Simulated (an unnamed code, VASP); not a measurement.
# HfS2: VASP beside the unnamed code, part 2 of 2

Wanted: the spread between two codes on one cell, functional and k mesh. The cell is taken from a series of runs on this material, whose earlier steps may have relaxed, scaled, displaced or heated it; both programs get it as it stands.

VASP 6.6.1 and the unnamed code.

So far: The starting structure; VASP: zone-centre phonons, PBE with D3(BJ).

## 3. The unnamed code: zone-centre phonons, PBE with D3(BJ)

Level of this step: the unnamed code beside VASP: Kohn-Sham DFT, plane waves, PBE with D3(BJ) (unnamed code).

The unnamed code runs on its PAW soft_1 files.

The same cell, functional and mesh now go to the unnamed code, which takes its cutoff from its data sets.

Input file input.yaml:

```yaml
crystal:
  lattice:
    - [3.6161886017, 0.0, 0.0]
    - [-1.8080943008, 3.131711194, 0.0]
    - [0.0, 0.0, 5.537390049]
  atoms:
    - { symbol: S, position: [0.6666666668, 0.3333333332, 0.7397567714] }
    - { symbol: S, position: [0.3333333332, 0.6666666668, 0.2602432286] }
    - { symbol: Hf, position: [0.0, 0.0, 0.0] }
kpoints:
  mp_grid: { grid: [12, 12, 8] }
hamiltonian:
  xc: pbe
  dispersion: d3bj
  pseudopotentials: { kind: paw, paw: { folder: soft_1 } }
scf:
  occupations: { method: fixed }
output:
  eigenvalues: true
phonons:
  method: dfpt
  dielectric: true
  rigid_motions: translations
```

Started as:

```
$ dft run input.yaml --threads 4 --pin off --max-ram 10240MiB --backend cpu --events-out ev --progress --plain --runs-dir out
```

Numbers of over 12 decimals in the logs are rounded to 6 here.

The log of the run:

```text
Engine: dft, aarch64-unknown-linux-gnu
Pseudopotentials: kind: paw
Pseudopotential: S, paw, valence charge 6, recommended cutoff 420 eV (normal), soft_1/S.paw
Pseudopotential: Hf, paw, valence charge 26, recommended cutoff 420 eV (normal), soft_1/Hf.paw
Functional definition: PBE
  parameter kappa = 0.804
  parameter beta = 0.066725
  exchange = pbe_x(kappa = kappa, mu = beta*pi^2/3)
  correlation = pbe_c(beta = beta)
Crystal: 3 atoms, lattice volume = 62.710 Å³
Basis set: ecut = 420 eV, 1195 PW (Γ), exchange–correlation on 50×50×80 points (8 copies of the dense FFT grid, shifted against one another)
Bands: 23, of which v1, the nominal top of the filled ones, is band 19 counted from 1 (18 counted from 0)
Symmetry: 12 space group operations
k-points: 320 of 1152 (irreducible under 2 space group operations, time reversal used)
Non-local potential: S, projectors of the file, l = 0: 2, l = 1: 2, l = 2: 1
Non-local potential: Hf, projectors of the file, l = 0: 3, l = 1: 2, l = 2: 2, l = 3: 3
PAW form: soft (Blöchl's): semilocal exchange-correlation on the pseudo side does not see the compensation charge
PAW one-centre angular grid: S, 110 points (default); XC on 64 Gauss nodes
PAW one-centre angular grid: Hf, 590 points (default); XC on 64 Gauss nodes
Initial density: superposition of atomic densities (chi_scale 0.1, normalization cell, long waves kept (reshape's long-wave potential 0.05 eV rms))
Initial wavefunctions: pseudopotential atomic-orbital guess
Functional: x = pbe(κ = 0.804, μ = 0.219515), c = pbe(β = 0.066725)
SCF iter   1: F=—  HF=-17533.501038 eV  |F-HF|=—  |Δ(HF+E_count)|=         —  Δρ=6.22e-2  dr2=6.88e0  ethr=3.10e-3  ⟨swp⟩=4.7  Hψ=28999  notcnv=0  defer=586
preconditioner: auto → Resta (q_TF=auto, 2.510 Å⁻¹)  ε∞=5.3  [insulator: Δε(μ)=0.083 eV  Ē_g=12.406 eV  n_scr=22 (ndim 8)  ℏωp=25.7 eV  f_vac=0.006  ε∞_Penn≈5.3]
SCF iter   2: F=—  HF=-17532.183707 eV  |F-HF|=—  |Δ(HF+E_count)|=    1.32e0  Δρ=2.49e-2  dr2=6.39e-1  ethr=3.10e-3  ⟨swp⟩=3.2  Hψ=17208  notcnv=0  defer=541
SCF iter   3: F=—  HF=-17532.013455 eV  |F-HF|=—  |Δ(HF+E_count)|=   1.70e-1  Δρ=1.22e-2  dr2=1.29e-1  ethr=1.68e-3  ⟨swp⟩=2.0  Hψ=12795  notcnv=0  defer=616
SCF iter   4: F=—  HF=-17531.987379 eV  |F-HF|=—  |Δ(HF+E_count)|=   2.61e-2  Δρ=5.84e-3  dr2=2.08e-2  ethr=3.40e-4  ⟨swp⟩=2.1  Hψ=14128  notcnv=0  defer=613
SCF iter   5: F=—  HF=-17531.988893 eV  |F-HF|=—  |Δ(HF+E_count)|=   1.51e-3  Δρ=1.93e-3  dr2=2.29e-3  ethr=5.47e-5  ⟨swp⟩=2.0  Hψ=12691  notcnv=0  defer=635
SCF iter   6: F=—  HF=-17531.990120 eV  |F-HF|=—  |Δ(HF+E_count)|=   1.23e-3  Δρ=4.20e-4  dr2=1.30e-4  ethr=6.04e-6  ⟨swp⟩=2.0  Hψ=12805  notcnv=0  defer=635
SCF iter   7: F=—  HF=-17531.990340 eV  |F-HF|=—  |Δ(HF+E_count)|=   2.21e-4  Δρ=1.19e-4  dr2=1.56e-5  ethr=3.42e-7  ⟨swp⟩=2.0  Hψ=13513  notcnv=0  defer=443
SCF iter   8: F=—  HF=-17531.990363 eV  |F-HF|=—  |Δ(HF+E_count)|=   2.26e-5  Δρ=2.98e-5  dr2=5.91e-7  ethr=4.09e-8  ⟨swp⟩=2.0  Hψ=12182  notcnv=0  defer=291
SCF iter   9: F=—  HF=-17531.990365 eV  |F-HF|=—  |Δ(HF+E_count)|=   1.83e-6  Δρ=8.82e-6  dr2=6.63e-8  ethr=1.55e-9  ⟨swp⟩=2.1  Hψ=12201  notcnv=0  defer=65
SCF iter  10: F=—  HF=-17531.990365 eV  |F-HF|=—  |Δ(HF+E_count)|=   1.19e-7  Δρ=2.31e-6  dr2=5.02e-9  ethr=1.74e-10  ⟨swp⟩=2.0  Hψ=13303  notcnv=0  defer=67
SCF iter  11: F=—  HF=-17531.990365 eV  |F-HF|=—  |Δ(HF+E_count)|=   4.61e-9  Δρ=1.00e-6  dr2=1.25e-9  ethr=1.32e-11  ⟨swp⟩=2.0  Hψ=12181  notcnv=0  defer=67
SCF iter  12: F=-17531.990365 eV  HF=-17531.990365 eV  |F-HF|=2.18e-11  |Δ(HF+E_count)|=  8.73e-11  Δρ=1.84e-7  dr2=2.36e-11  ethr=1.00e-12  ⟨swp⟩=9.9  Hψ=54683  notcnv=0
SCF 1 converged in 12 iterations: F = -17531.990365 eV  dr2 = 2.36e-11
  greatest PAW one-centre occupation: 0.999 electrons in one spin orbital (limit 2), on the Hf atom at site 2 (counted from 0), in its partial waves of l = 0
DFPT response loops at Γ: preconditioner auto → Resta (q_TF=auto, 2.510 Å⁻¹)  ε∞=9.7 (no band partly filled); β = 1.00, the filter's whole step (`scf.mixing.beta` (0.50) is not read by the response loops at its default; to damp them type it under 1.00, their step now; it binds the ground state too); Broyden in place of MSR1
── the response to a field inside a basis, on 12×12×8 k-points: an SCF that follows is theirs, and a resumed run solves both again ──
Bands: 20, of which v1, the nominal top of the filled ones, is band 19 counted from 1 (18 counted from 0)
k-points: 312 of 1152 (irreducible under 4 space group operations)
Initial density: handed on by an earlier stage of this run
Initial wavefunctions: pseudopotential atomic-orbital guess (no wavefunctions were taken with the density)
Eigensolver: Dense (312 Hₖ)
SCF iter   1: F=—  HF=-17531.985986 eV  |F-HF|=—  |Δ(HF+E_count)|=         —  Δρ=1.05e-4  dr2=1.08e-6  ethr=1.00e-1
preconditioner: auto → Resta (q_TF=auto, 2.510 Å⁻¹)  ε∞=7.5  [insulator: Δε(μ)=0.756 eV  Ē_g=10.040 eV  n_scr=22 (ndim 8)  ℏωp=25.7 eV  f_vac=0.025  ε∞_Penn≈7.5]
SCF iter   2: F=—  HF=-17531.985985 eV  |F-HF|=—  |Δ(HF+E_count)|=   6.47e-7  Δρ=7.38e-5  dr2=1.70e-6  ethr=2.83e-9
SCF iter   3: F=—  HF=-17531.985986 eV  |F-HF|=—  |Δ(HF+E_count)|=   2.46e-7  Δρ=3.71e-5  dr2=2.34e-7  ethr=2.83e-9
SCF iter   4: F=-17531.985986 eV  HF=-17531.985986 eV  |F-HF|=3.67e-8  |Δ(HF+E_count)|=   2.23e-7  Δρ=1.54e-5  dr2=5.06e-8  ethr=6.17e-10
SCF 1 converged in 4 iterations: F = -17531.985986 eV  dr2 = 5.06e-8
DFPT response loops at Γ: preconditioner auto → Resta (q_TF=auto, 2.510 Å⁻¹)  ε∞=8.9 (no band partly filled); β = 1.00, the filter's whole step (`scf.mixing.beta` (0.50) is not read by the response loops at its default; to damp them type it under 1.00, their step now; it binds the ground state too); Broyden in place of MSR1
SCF converged after 12 iterations
Free energy (F): -17531.990365 eV
Harris-Foulkes:  -17531.990365 eV  (|F-HF|=2.18e-11)
Internal energy: -17531.990365 eV  (E = F + TS)
E sigma→0 (E₀):  -17531.990365 eV
Fermi energy:    9.882592 eV
--- Per-component energies (eV) ---
  E_band       = -192.674691
  E_kinetic    = 617.722338
  E_local      = -9007.582039  (includes V_loc(G=0)·N_el)
  E_nonlocal   = 130.149441
  E_hartree    = 4283.296145
  E_xc         = -444.536123
  E_vxc        = -420.453762  (∫ρ·V_xc dr)
  E_paw        = -8914.946642  (= ΣΔE_a)
  E_vpaw       = -79.103150  (= ΣTr[D̂ρ^β])
  E_aug_tail   = 0.000079  (compensation charges beyond the density's cutoff)
  E_ewald      = -4195.028890
  E_disp       = -1.064675  (pairwise vdW)
  E_smearing   = -0.000000  (= −TS)
  E_closure    = 0.000000  (closes the sum)
  Σ components = -17531.990365   (vs F -17531.990365, Δ=0.00e0)
--- Band table (eV; the first three rows and the last of 320) ---
  k-point 0: bands = [... 15 lower, 6.6161, 9.4329, 9.4329, 9.8826, 11.4638, 11.4638, 12.0957, 14.6845]
  k-point 1: bands = [... 15 lower, 6.6282, 9.3916, 9.3916, 9.5405, 11.4512, 11.4512, 12.1733, 14.7852]
  k-point 2: bands = [... 15 lower, 6.6582, 8.7722, 9.2940, 9.2940, 11.4200, 11.4200, 12.2689, 15.0440]
  k-point 319: bands = [... 15 lower, 6.7565, 7.0015, 7.7278, 8.1665, 12.0108, 12.2307, 13.5885, 14.9980]
--- Phonons (Γ-DFPT): 4 representative perturbations + reference, on 320 of 1152 k-points (Σ response iterations 15) ---
  k mesh reduced under 2 symmetry operations, with k and −k counted as one. Each operation leaves every solved perturbation unchanged. A smaller set is not considered because the run solves the response to a homogeneous field
  ASR residual: 8.114e-5 → 0.000e0 eV/Å²; symmetrization residual: 8.091e-5 eV/Å²
  pairwise dispersion correction: d3bj (s6 = 1.0, s8 = 0.7875, a1 = 0.4289, a2_bohr = 4.4407), with the weights of each atom's references fixed at the reference crystal's, and the forces and stress that the weights' published response gives there kept as a pressure on the atom's counted neighbours (hamiltonian.dispersion)
  ASR residual per site (eV/Å²): 6.03e-5 6.03e-5 8.11e-5
  Γ frequencies (cm⁻¹): 0.00 0.00 0.00 156.93 156.93 262.72 262.72 301.81 337.64
  ε∞ (high-frequency dielectric tensor):
       10.998204     0.000000    -0.000000
        0.000000    10.998204     0.000000
       -0.000000     0.000000     6.555833
  ε⁰ (static dielectric tensor: ions relaxed, cell fixed):
       41.079923     0.000000    -0.000000
        0.000000    41.079923     0.000000
       -0.000000     0.000000     7.400819
  ε⁰ − ε∞ (ionic part):
       30.081719     0.000000    -0.000000
        0.000000    30.081719     0.000000
       -0.000000     0.000000     0.844986
  softest optical mode at Γ: 156.93 cm⁻¹; the repairs (sum rule, projections) moved no ω² at Γ by more than (2.59 cm⁻¹)²
  Born effective charges Z* (e; rows j = field, columns β = displacement):
    site 0:
        -3.33687   -0.00000    0.00000
        -0.00000   -3.33687   -0.00000
         0.00000   -0.00000   -1.07557
    site 1:
        -3.33687   -0.00000    0.00000
        -0.00000   -3.33687   -0.00000
         0.00000   -0.00000   -1.07557
    site 2:
         6.67374    0.00000   -0.00000
         0.00000    6.67374    0.00000
        -0.00000    0.00000    2.15114
  Z* charge neutrality: 2.762e-3 e pre-enforcement
  solved inside a basis spanned on kpoints, on 12×12×8 k-points, its susceptibility summed on 18×18×10: ε∞ is read to err by 3.5e-2, Z* by 4.1e-2 e (field_mesh: kpoints solves on kpoints); Z* is corrected for what the basis lacks
  optical modes at Γ without the LO–TO term, one row a degenerate level:
      ω (cm⁻¹)  modes    IR ((D/Å)²/amu)
        156.93      2            43.5647
        262.72      2             0.0000
        301.81      1             2.2631
        337.64      1             0.0000
  optical modes at Γ + LO–TO along q̂ = [1.0000, 0.0000, 0.0000]:
      ω (cm⁻¹)  modes    IR ((D/Å)²/amu)
        156.93      1            21.7824
        262.72      2             0.0000
[...]
optical modes at Γ + LO–TO along q̂ = [0.0000, 1.0000, 0.0000]:
      ω (cm⁻¹)  modes    IR ((D/Å)²/amu)
[...]
262.72      2             0.0000
        301.81      1             2.2631
        303.30      1            21.7824
        337.64      1             0.0000
  optical modes at Γ + LO–TO along q̂ = [0.0000, 0.0000, 1.0000]:
      ω (cm⁻¹)  modes    IR ((D/Å)²/amu)
        156.93      2            43.5647
        262.72      2             0.0000
        320.67      1             2.2631
        337.64      1             0.0000
```

Elapsed: 2.2 min, on 4 threads of Arm Neoverse V2, shared host; peak memory 1.9 GiB.

The column dr2 measures how far the density is from self-consistency, as an energy; F and HF (Harris–Foulkes) agree once it is small.

## 4. Side by side

Known differences besides the potentials themselves: fixed occupations in the unnamed code, narrow Gaussian smearing in VASP; the data sets hold 38 valence electrons in the unnamed code (on its PAW soft_1 files) and 22 in VASP; the cutoff is 420 eV in the unnamed code and 500 eV in VASP; the unnamed code takes the dispersion share of the force constants at frozen C6 weights, VASP differentiates the full forces; VASP uses finite displacements, the unnamed code perturbation theory. Total energies have different zeros and are not compared.

Compared:

| quantity | unnamed code | VASP | difference |
| --- | --- | --- | --- |
| optical mode 1 to 2 (cm⁻¹) | 156.9 | 154.9 | +1.34 % |
| optical mode 3 to 4 (cm⁻¹) | 262.7 | 261.9 | +0.31 % |
| optical mode 5 (cm⁻¹) | 301.8 | 302.1 | -0.11 % |
| optical mode 6 (cm⁻¹) | 337.6 | 337.8 | -0.05 % |

Modes are paired by rising frequency, not by their patterns, so a pair may set unlike modes beside each other; they are those without the splitting of longitudinal modes.

## 5. Outcome

* r.m.s. difference of the optical zone-centre modes, each program's sorted by frequency (zone-centre phonons, PBE with D3(BJ)): 1.3 cm⁻¹
* difference in optical mode 1 to 2 (zone-centre phonons, PBE with D3(BJ)): +1.3 %

What this shows: The r.m.s. difference of the optical zone-centre modes, each program's sorted by frequency is 1.3 cm⁻¹ (zone-centre phonons, PBE with D3(BJ)). The data sets hold unlike numbers of valence electrons (38 in the unnamed code and 22 in VASP), so part of the differences may come from the potentials. Among the rows given in per cent, the largest difference of the zone-centre phonons, PBE with D3(BJ) pair is in optical mode 1 to 2, +1.3 %. Such differences can come from data sets, numerical settings and the points named under the comparisons, not from the functional's error against experiment.

[Lines on the potential files, build, host, timing and source positions are cut from VASP's logs without a mark.]

[Logs are printed without paths, hosts, clocks, repeated set-up lines and the standing remarks that a program may print on its own settings, such as how far it seeks lower states.]

[Hosts, paths, dates, database ids (printed as entryN), source tags and the programs' standing remarks are cut or masked in the printed files.]

[VASP runs that did not converge can be left out without a line of their own.]
